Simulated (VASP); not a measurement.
# Sr4Li3Sb4S12 (a cell with a defect) in VASP: further runs

Runs on Sr4Li3Sb4S12 (a cell with a defect). Level: PBE. Tasks: single point.

All numbers are computed with VASP 6.6.1; they aren't measurements. Logs are shortened: lines on timing, memory, paths and dates and some standing lists are left out, and cuts for length are marked.

## (1) The cell of the first run

The cell holds a defect, 23 atoms: a = 6.049 Å, b = 12.573 Å, c = 8.100 Å, α = 90.00°, β = 90.31°, γ = 90.00°.

## (2) Single point, PBE

Input file INCAR:

```
PREC = Accurate ; ENCUT = 520
EDIFF = 1E-7 ; ISMEAR = -1
SIGMA = 0.05 ; LREAL = Auto
LASPH = True ; NELM = 100
ALGO = Normal ; ISIF = 2
LWAVE = False ; LCHARG = False
GGA = PE ; NELECT = 142.0
NBANDS = 88
```

Input file KPOINTS:

```
Automatic mesh
0
Gamma
  2 1 1
```

Input file POSCAR:

```
Sr4Li3Sb4S12
1.0
    6.0486000000      0.0000000000      0.0000000000
    0.0000000000     12.5725200000      0.0000000000
   -0.0439650000      0.0000000000      8.0997010000
Li Sr Sb S
3 4 4 12
Direct
    0.2622773295      0.7272209549      0.3095793289
    0.8528775469      0.3243502496      0.6030963365
    0.2389991353      0.7221623032      0.9100459387
    0.7504630940      0.5645168988      0.2172425871
    0.2266113943      0.1081724268      0.3521364554
    0.3332519846      0.4260164231      0.8121904747
    0.7268132193      0.9440987169      0.6460238471
    0.7513586580      0.9080041233      0.1471165417
    0.2418368157      0.4202657860      0.3405928194
    0.2487399698      0.0707018163      0.8422286205
    0.7167366006      0.5750796181      0.6653702402
    0.3655778665      0.8572028519      0.1372519800
    0.6425787255      0.3670306351      0.3343950598
    0.6314897660      0.1181306532      0.8445126555
    0.3047248560      0.6295078473      0.6495795339
    0.8935905472      0.7773938717      0.3541859138
    0.2065898448      0.2895044112      0.1382767092
    0.2187654004      0.2357363520      0.6419743149
    0.8224344642      0.6966940597      0.8888229331
    0.7295130682      0.0593516654      0.3623960934
    0.2301788296      0.5631647434      0.1105349444
    0.2007930432      0.9468109814      0.6122324762
    0.7874492915      0.4388300834      0.8771928742
```

Potentials or basis: VASP PAW PBE potentials, release 64 (Li_sv, Sr_sv, Sb, S).

Run with:

```sh
$ cat potpaw_PBE.64/Li_sv/POTCAR potpaw_PBE.64/Sr_sv/POTCAR potpaw_PBE.64/Sb/POTCAR potpaw_PBE.64/S/POTCAR > POTCAR
$ mpirun -np 1 vasp_std > vasp.out
```

OUTCAR:

```text
PREC = Accurate
   ENCUT = 520
   EDIFF = 1E-7
   ISMEAR = -1
   LREAL = Auto
   LASPH = True
   NELM = 100
   ISIF = 2
   GGA = PE
   NELECT = 142.0

 ion  position               nearest neighbor table
   1  0.262  0.727  0.310-  12 2.24  16 2.35  21 2.62   4 3.67   4 3.78
   2  0.853  0.324  0.603-  18 2.50  13 2.57  23 2.68   6 3.59   6 3.80
   3  0.239  0.722  0.910-  15 2.44  19 2.54  21 2.58  12 2.62   6 3.85
   4  0.750  0.565  0.217-  13 2.74  16 3.02  21 3.03  19 3.17  23 3.18  21 3.26   9 3.62  11 3.64
                             1 3.67   9 3.71   1 3.78   8 4.36   6 4.48
   5  0.227  0.108  0.352-  18 2.84  17 2.87  22 2.93  20 3.07  20 3.10  12 3.70   9 3.93  10 4.00
                             8 4.16  10 4.16   7 4.36   7 4.37   8 4.38
   6  0.333  0.426  0.812-  23 2.80  18 2.84  15 2.88  21 3.04  11 3.22  17 3.25  23 3.35   2 3.59
                             2 3.80   3 3.85   9 3.86   9 4.32  11 4.33   4 4.48
   7  0.727  0.944  0.646-  20 2.72  14 2.78  22 2.88  22 3.19  16 3.32  10 3.67  19 3.72  10 3.87
                             8 4.07   8 4.09   5 4.36   5 4.37
   8  0.751  0.908  0.147-  12 2.42  16 2.50  20 2.58   7 4.07   7 4.09   5 4.16   4 4.36   5 4.38

   9  0.242  0.420  0.341-  17 2.33  13 2.52  21 2.59   4 3.62   4 3.71   6 3.86   5 3.93   6 4.32

  10  0.249  0.071  0.842-  14 2.39  22 2.44  18 2.64   7 3.67   7 3.87   5 4.00   5 4.16
  11  0.717  0.575  0.665-  19 2.45  23 2.46  15 2.59   6 3.22   4 3.64   6 4.33
  12  0.366  0.857  0.137-   1 2.24   8 2.42   3 2.62   5 3.70
  13  0.643  0.367  0.334-   9 2.52   2 2.57   4 2.74
  14  0.631  0.118  0.845-  10 2.39   7 2.78
  15  0.305  0.630  0.650-   3 2.44  11 2.59   6 2.88
  16  0.894  0.777  0.354-   1 2.35   8 2.50   4 3.02   7 3.32
  17  0.207  0.290  0.138-   9 2.33   5 2.87   6 3.25
  18  0.219  0.236  0.642-   2 2.50  10 2.64   5 2.84   6 2.84
  19  0.822  0.697  0.889-  11 2.45   3 2.54   4 3.17   7 3.72
  20  0.730  0.059  0.362-   8 2.58   7 2.72   5 3.07   5 3.10
  21  0.230  0.563  0.111-   3 2.58   9 2.59   1 2.62   4 3.03   6 3.04   4 3.26
  22  0.201  0.947  0.612-  10 2.44   7 2.88   5 2.93   7 3.19
  23  0.787  0.439  0.877-  11 2.46   2 2.68   6 2.80   4 3.18   6 3.35

  LATTYP: Found a simple monoclinic cell.
 ALAT       =     6.0486000000
 B/A-ratio  =     2.0785834739
 C/A-ratio  =     1.3391231557
 COS(beta)  =    -0.0054278982

  Lattice vectors:

 A1 = (   6.0486000000,   0.0000000000,   0.0000000000)
 A2 = (   0.0000000000,  12.5725200000,   0.0000000000)
 A3 = (  -0.0439650000,   0.0000000000,   8.0997010000)

Analysis of symmetry for initial positions (statically):
=====================================================================
 Subroutine PRICEL returns:
 Original cell was already a primitive cell.

 Routine SETGRP: Setting up the symmetry group for a
 simple monoclinic supercell.

 Subroutine GETGRP returns: Found  1 space group operations
 (whereof  1 operations were pure point group operations)
 out of a pool of  4 trial point group operations.

The static configuration has the point symmetry C_1 .

Analysis of symmetry for dynamics (positions and initial velocities):
=====================================================================
 Subroutine PRICEL returns:
 Original cell was already a primitive cell.

 Routine SETGRP: Setting up the symmetry group for a
 simple monoclinic supercell.

 Subroutine GETGRP returns: Found  1 space group operations
 (whereof  1 operations were pure point group operations)
 out of a pool of  4 trial point group operations.

The dynamic configuration has the point symmetry C_1 .

 Subroutine INISYM returns: Found  1 space group operations
 (whereof  1 operations are pure point group operations),
 and found     1 'primitive' translations

----------------------------------------------------------------------------------------

                                     Primitive cell

  volume of cell :     615.9510

  direct lattice vectors                    reciprocal lattice vectors
     6.048600000  0.000000000  0.000000000     0.165327514  0.000000000  0.000897394
     0.000000000 12.572520000  0.000000000     0.000000000  0.079538549  0.000000000
    -0.043965000  0.000000000  8.099701000     0.000000000  0.000000000  0.123461348

  length of vectors
     6.048600000 12.572520000  8.099820320     0.165329949  0.079538549  0.123461348

  position of ions in fractional coordinates (direct lattice)
     0.262277330  0.727220955  0.309579329
     0.852877547  0.324350250  0.603096337
     0.238999135  0.722162303  0.910045939
     0.750463094  0.564516899  0.217242587
     0.226611394  0.108172427  0.352136455
     0.333251985  0.426016423  0.812190475
[... 15 lines left out ...]
     0.200793043  0.946810981  0.612232476
     0.787449292  0.438830083  0.877192874

  ion indices of the primitive-cell ions
   primitive index   ion index
                 1           1
                 2           2
                 3           3
                 4           4
                 5           5
                 6           6
[... 15 lines left out ...]
                22          22
                23          23

----------------------------------------------------------------------------------------

 KPOINTS: Automatic mesh

Automatic generation of k-mesh.
 Grid dimensions read from file:
 generate k-points for:    2    1    1

 Generating k-lattice:

  Cartesian coordinates                     Fractional coordinates (reciprocal lattice)
     0.082663757  0.000000000  0.000448697     0.500000000  0.000000000  0.000000000
     0.000000000  0.079538549  0.000000000     0.000000000  1.000000000  0.000000000
     0.000000000  0.000000000  0.123461348     0.000000000  0.000000000  1.000000000

  Length of vectors
     0.082664975  0.079538549  0.123461348

  Shift w.r.t. Gamma in fractional coordinates (k-lattice)
     0.000000000  0.000000000  0.000000000

 Subroutine IBZKPT returns following result:
 ===========================================

 Found      2 irreducible k-points:

 Following reciprocal coordinates:
            Coordinates               Weight
  0.000000  0.000000  0.000000      1.000000
  0.500000  0.000000 -0.000000      1.000000
   k-points           NKPTS =      2   k-points in BZ     NKDIM =      2   number of bands    NBANDS=     88
   number of dos      NEDOS =    301   number of ions     NIONS =     23
   total plane-waves  NPLWV = 276480
   dimension x,y,z NGX =    48 NGY =   96 NGZ =   60
   dimension x,y,z NGXF=    96 NGYF=  192 NGZF=  120
   ions per type =               3   4   4  12
   NGX,Y,Z   is equivalent  to a cutoff of  13.19, 12.69, 12.31 a.u.
   NGXF,Y,Z  is equivalent  to a cutoff of  26.39, 25.39, 24.63 a.u.
 SYSTEM =  unknown system
   PREC   = accura    normal or accurate (medium, high low for compatibility)
   ISTART =      0    job   : 0-new  1-cont  2-samecut
   ICHARG =      2    charge: 1-file 2-atom 10-const
   ISPIN  =      1    spin polarized calculation?
   LNONCOLLINEAR =      F non collinear calculations
   LSORBIT =      F    spin-orbit coupling
   LASPH  =      T    aspherical Exc in radial PAW
   ENCUT  =  520.0 eV  38.22 Ry    6.18 a.u.  11.25 23.38 15.06*2*pi/ulx,y,z
   NELM   =    100;   NELMIN=  2; NELMDL= -5     # of ELM steps
   EDIFF  = 0.1E-06   stopping-criterion for ELM
   LREAL  =      T    real-space projection
   EDIFFG = 0.1E-05   stopping-criterion for IOM
   NSW    =      0    number of steps for IOM
   IBRION =     -1    ionic relax: 0-MD 1-quasi-New 2-CG
   NFREE  =      0    steps in history (QN), initial steepest desc. (CG)
   ISIF   =      2    stress and relaxation
   ISYM   =      2    0-nonsym 1-usesym 2-fastsym
   POTIM  = 0.5000    time-step for ionic-motion
   TEBEG  =    0.0;   TEEND  =   0.0 temperature during run
   PSTRESS=    0.0 pullay stress
   NELECT =     142.0000    total number of electrons
   NUPDOWN=      -1.0000    fix difference up-down
   EMIN   =  10.00;   EMAX   =-10.00  energy-range for DOS
   EFERMI =   0.00;   METHOD = LEGACY
   ISMEAR =    -1;   SIGMA  =   0.05  broadening in eV -4-tet -1-fermi 0-gaus
   EFERMI_NEDOS =   21; number of points for ismear=-14 and -15
   IALGO  =     38    algorithm
   IMIX   =      4    mixing-type and parameters
     AMIX     =   0.40;   BMIX     =  1.00
     AMIX_MAG =   1.60;   BMIX_MAG =  1.00
  volume/ion in A,a.u.               =      26.78       180.72
  Fermi-wavevector in a.u.,A,eV,Ry     =   1.003819  1.896943 13.709954  1.007653
  Thomas-Fermi vector in A             =   2.136396
   LORBIT       =      0    0 simple, 1 ext, 2 COOP (PROOUT), +10 PAW based schemes
   GGA     = PE    functional components
   LHFCALC =     F    Hartree Fock is set to
   AEXX    =    0.0000 exact exchange contribution
   IVDW    =     0    specifies the selected vdW correction
   LEPSILON=     F    determine dielectric tensor
   LRPA    =     F    only Hartree local field effects (RPA)
 non-spin polarized calculation
  energy-cutoff  :      520.00
  volume of cell :      615.95
 maximum number of plane-waves:     16620
 NGX is ok and might be reduce to    48
   NGX = 23   NGY = 47   NGZ = 31

 number of electron     142.0000017 magnetization

 Free energy of the ion-electron system (eV)
  ---------------------------------------------------
  ext. energy  EPLUGINS =         0.00000000
  ---------------------------------------------------
  free energy    TOTEN  =       -96.79023671 eV

  energy without entropy =      -96.79023646  energy(sigma->0) =      -96.79023658

 E-fermi :   3.2965     XC(G=0):  -8.5169

 val. band max:        2.4794537932   @ k =   0.5000   0.0000  -0.0000
 cond. band min:       4.0842928548   @ k =   0.5000   0.0000  -0.0000
 fundamental gap:      1.6048390616
 Fermi energy:         3.2964684508

 k-point     1 :       0.0000    0.0000    0.0000
  band No.  band energies     occupation
      1     -43.1185      2.00000
      2     -42.6908      2.00000
      3     -42.5274      2.00000
      4     -31.8521      2.00000
      5     -31.7380      2.00000
      6     -31.7076      2.00000
[... 75 lines left out ...]
     82       6.3628      0.00000
     83       6.5053      0.00000

 k-point     2 :       0.5000    0.0000   -0.0000
  band No.  band energies     occupation
      1     -43.1186      2.00000
      2     -42.6908      2.00000
      3     -42.5275      2.00000
      4     -31.8520      2.00000
      5     -31.7379      2.00000
      6     -31.7075      2.00000
[... 75 lines left out ...]
     82       6.1956      0.00000
     83       6.4208      0.00000
 [bands above 83 left out]

------------------------ aborting loop because EDIFF is reached ----------------------------------------

  FORCE on cell =-STRESS in cart. coord.  units (eV):
  Direction    XX          YY          ZZ          XY          YZ          ZX
  --------------------------------------------------------------------------------------
  -------------------------------------------------------------------------------------
  Total       12.1960820     14.3159591      7.8576003      4.1739752     -0.2155417     -0.4461926
  in kB       31.7237655     37.2378711     20.4387499     10.8571106     -0.5606550     -1.1606111
  external PRESSURE =      29.8001288 kB  Pullay stress =       0.0000000 kB

 VOLUME and BASIS-vectors are now :
 -----------------------------------------------------------------------------
  energy-cutoff  :      520.00
  volume of cell :      615.95
      direct lattice vectors                 reciprocal lattice vectors
     6.048600000  0.000000000  0.000000000     0.165327514  0.000000000  0.000897394
     0.000000000 12.572520000  0.000000000     0.000000000  0.079538549  0.000000000
    -0.043965000  0.000000000  8.099701000     0.000000000  0.000000000  0.123461348

 POSITION                                       TOTAL-FORCE (eV/Angst)
 -----------------------------------------------------------------------------------
      1.57280      9.14300      2.50750        -0.202426     -0.327015      0.355286
      5.13220      4.07790      4.88490        -0.210689     -0.307836      0.124819
      1.40560      9.07940      7.37110        -0.037870      0.100729      0.006180
      4.52970      7.09740      1.75960         0.159158      0.913881     -1.017573
      1.35520      1.36000      2.85220         0.234133     -0.260707     -0.310733
      1.98000      5.35610      6.57850        -1.403558     -0.797173      1.151505
[... 15 lines left out ...]
      1.18760     11.90380      4.95890         0.695175     -0.294176      0.519321
      4.72440      5.51720      7.10500         0.062535     -0.515126     -0.872962
 -----------------------------------------------------------------------------------
    total drift:                               -0.009275      0.004364      0.003809

  FREE ENERGIE OF THE ION-ELECTRON SYSTEM (eV)
  ---------------------------------------------------
  free  energy   TOTEN  =       -96.7902367086 eV

  energy  without entropy=      -96.7902364585  energy(sigma->0) =      -96.79023658
```

Wall time 3 min (1 thread of Intel Xeon Platinum 8488C (Sapphire Rapids), shared host); peak memory 0.62 GiB.

What came out:

```yaml
Free_energy: -96.7902 eV
Largest_force: 1.983 eV/Å
```

Forces on the atoms (eV/Å):
```
Li  -0.202 -0.327  0.355
Li  -0.211 -0.308  0.125
Li  -0.038  0.101  0.006
Sr   0.159  0.914 -1.018
Sr   0.234 -0.261 -0.311
Sr  -1.404 -0.797  1.152
Sr  -0.247 -1.197  0.175
Sb   0.244  0.372  0.475
Sb   0.722  0.168 -0.270
Sb   0.048  0.966 -0.237
Sb   0.594  1.490  0.194
S   -0.025  0.606 -0.332
S    0.059 -0.186  0.976
S    0.160 -0.163  0.426
S    1.012 -0.281 -0.127
S   -0.720 -0.015  0.092
S   -0.743 -0.483 -0.832
S   -0.717 -0.121  0.018
S   -0.210  0.710 -0.474
S   -0.047 -0.228 -1.241
S    0.575 -0.152  1.200
S    0.695 -0.294  0.519
S    0.063 -0.515 -0.873
```

Caveat: the k points lie up to 0.78 Å⁻¹ apart; the cell carries a net charge on a neutralising background, which shifts energy and pressure; the cell is charged against a uniform background, so pressure and absolute levels hang on convention; the cutoff is under 1.25 times the usual one of these potentials, so pressure, stress and relaxed cells hold a basis-set (Pulay) error; spin-orbit coupling is left out, which moves the levels of the heavy elements.

(Continued in part 2 of 3.)
